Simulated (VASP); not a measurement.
# Settings for Sn: phonons at the zone centre

Sn, Fd-3m (no. 227), 2 atoms in the cell. PBEsol, zone-centre phonons; PAW potentials Sn_d (PBE set). VASP 6.6.1.

Wanted: optical modes within 5 cm⁻¹.

Geometry: relaxed with this functional.

POSCAR:
```
Sn
1.0
    0.0000000000      3.2699074334      3.2699074334
    3.2699074334      0.0000000000      3.2699074334
    3.2699074334      3.2699074334      0.0000000000
Sn
2
Direct
    0.7500000000      0.7500000000      0.7500000000
    0.5000000000      0.5000000000      0.5000000000
```

The series start from Plane-wave cutoff (eV): 310; k mesh: 8x8x8; Smearing width (eV): 0.2; SCF threshold (eV): 1e-7; Precision mode: Accurate; Method: finite differences with symmetry (IBRION 6, NFREE 2, POTIM 0.015); Projectors in real space: False; Electronic algorithm: Normal; Extra support grid: no. Each series keeps the choices made before it, and each single choice may use up half of a tolerance.

## Plane-wave cutoff (eV)

| Plane-wave cutoff (eV) | Optical modes, largest deviation (cm⁻¹) | SCF iterations | Time (s) |
|---|---|---|---|
| 190 | 3.6 | 24 | 27 |
| 240 | 1.2 | 27 | 36 |
| 280 | 0.1 | 26 | 52 |
| 310 | 0.1 | 26 | 60 |
| 360 | 0.2 | 26 | 52 |
| 430 (reference) | 0.0 | 26 | 60 |

Chosen: 240, the loosest value from which every tighter one stays within half of the tolerance.

## k mesh

| k mesh | Optical modes, largest deviation (cm⁻¹) | SCF iterations | Time (s) |
|---|---|---|---|
| 4x4x4 | 2.9 | 27 | 12 |
| 6x6x6 | 2.6 | 27 | 20 |
| 8x8x8 | 6.4 | 27 | 36 |
| 10x10x10 | 4.6 | 27 | 60 |
| 14x14x14 (reference) | 0.0 | 26 | 108 |

Chosen: 14x14x14; the next looser run is off by more than half of the tolerance, so convergence isn't shown beyond this value.

## Smearing width (eV)

| Smearing width (eV) | Optical modes, largest deviation (cm⁻¹) | SCF iterations | Time (s) |
|---|---|---|---|
| 0.2 | 0.0 | 26 | 108 |
| 0.1 | 3.2 | 26 | 105 |
| 0.05 | 6.9 | 26 | 140 |
| 0.3 | 1.4 | 26 | 146 |

Chosen: 0.2; no other choice that stays within half of the tolerance saves 30 % of the time.

These runs use the 14 × 14 × 14 mesh.

## SCF threshold (eV)

| SCF threshold (eV) | Optical modes, largest deviation (cm⁻¹) | SCF iterations | Time (s) |
|---|---|---|---|
| 0.0001 | 15.5 | 16 | 69 |
| 1e-5 | 3.7 | 19 | 93 |
| 1e-6 | 0.6 | 22 | 90 |
| 1e-7 | 0.1 | 26 | 108 |
| 1e-8 (reference) | 0.0 | 31 | 140 |

Chosen: 1e-6.

## Precision mode

| Precision mode | Optical modes, largest deviation (cm⁻¹) | SCF iterations | Time (s) |
|---|---|---|---|
| Accurate | 0.0 | 22 | 90 |
| Normal | 1.8 | 22 | 55 |
| Single | 5.6 | 22 | 105 |

Chosen: Normal, the fastest of those that stay within half of the tolerance.

## Method

| Method | Optical modes, largest deviation (cm⁻¹) | SCF iterations | Time (s) |
|---|---|---|---|
| finite differences with symmetry (IBRION 6, NFREE 2, POTIM 0.015) | 0.0 | 22 | 55 |
| one displacement (NFREE 1) | 0.0 | 17 | 31 |
| four displacements (NFREE 4) | 0.5 | 34 | 114 |
| POTIM 0.005 | 1.7 | 22 | 47 |
| POTIM 0.04 | 0.4 | 24 | 73 |
| perturbation theory (IBRION 8) | 2.1 | 23 | 114 |
| no symmetry (IBRION 5) | 0.3 | 84 | 374 |

Chosen: one displacement (NFREE 1).

## Projectors in real space

| Projectors in real space | Optical modes, largest deviation (cm⁻¹) | SCF iterations | Time (s) |
|---|---|---|---|
| False | 0.0 | 17 | 31 |
| Auto | 0.2 | 17 | 47 |

Chosen: False.

## Electronic algorithm

| Electronic algorithm | Optical modes, largest deviation (cm⁻¹) | SCF iterations | Time (s) |
|---|---|---|---|
| Normal | 0.0 | 17 | 31 |
| Fast | 0.7 | 20 | 41 |
| All | 0.1 | 24 | 60 |

Chosen: Normal.

## Extra support grid

| Extra support grid | Optical modes, largest deviation (cm⁻¹) | SCF iterations | Time (s) |
|---|---|---|---|
| no | 0.0 | 17 | 31 |
| yes | 1.0 | 17 | 45 |

Chosen: no.

## All choices together

| Input | Optical modes, largest deviation (cm⁻¹) | Time (s) |
|---|---|---|
| program defaults, k mesh 4x4x4 (naive) | 1.5 | 5.4 |
| chosen settings | 1.2 | 31 |
| reference settings throughout | 0.0 | 261 |

The chosen settings stay within the tolerance of the reference run, but the reference itself isn't shown to be converged in: k mesh.

Values of the reference run: Optical modes: 181.9, 181.9, 181.9 cm⁻¹.

## The input

INCAR:
```
  PREC = Normal
  ENCUT = 240
  EDIFF = 1E-6
  ISMEAR = 1
  SIGMA = 0.2
  LREAL = F
  LASPH = T
  ALGO = Normal
  NELM = 120
  LWAVE = F
  LCHARG = F
  GGA = PS
  IBRION = 6
  NFREE = 1
  POTIM = 0.015
  NSW = 1
  ISIF = 2
  KPAR = 2
  ADDGRID = F
```

KPOINTS:
```
Automatic mesh
0
Gamma
  14 14 14
  0 0 0
```

Commands:
```
cat potpaw_PBE.64/Sn_d/POTCAR > POTCAR
mpirun -np 2 vasp_std > vasp.out
```

The naive input happens to agree within the tolerance here, in 5.4 s.

Limits: smearing widths are judged against 0.2 eV, not against zero width; the cell was relaxed beforehand at a higher cutoff and on a dense mesh; whether these settings would do for relaxing it wasn't tried.

The chosen input took VASP 6.6.1 31 s on 2 cores (AMD EPYC 7R43 (Zen 3)), a shared host.

## An input that fails: a tiny displacement with a loose SCF threshold

It runs to its end, but against the unchanged starting input it is off by 295.0 cm⁻¹ in the optical modes.

Changes against the starting input:
```
- EDIFF = 1e-07
- POTIM = 0.015
+ EDIFF = 0.01
+ POTIM = 0.002
```
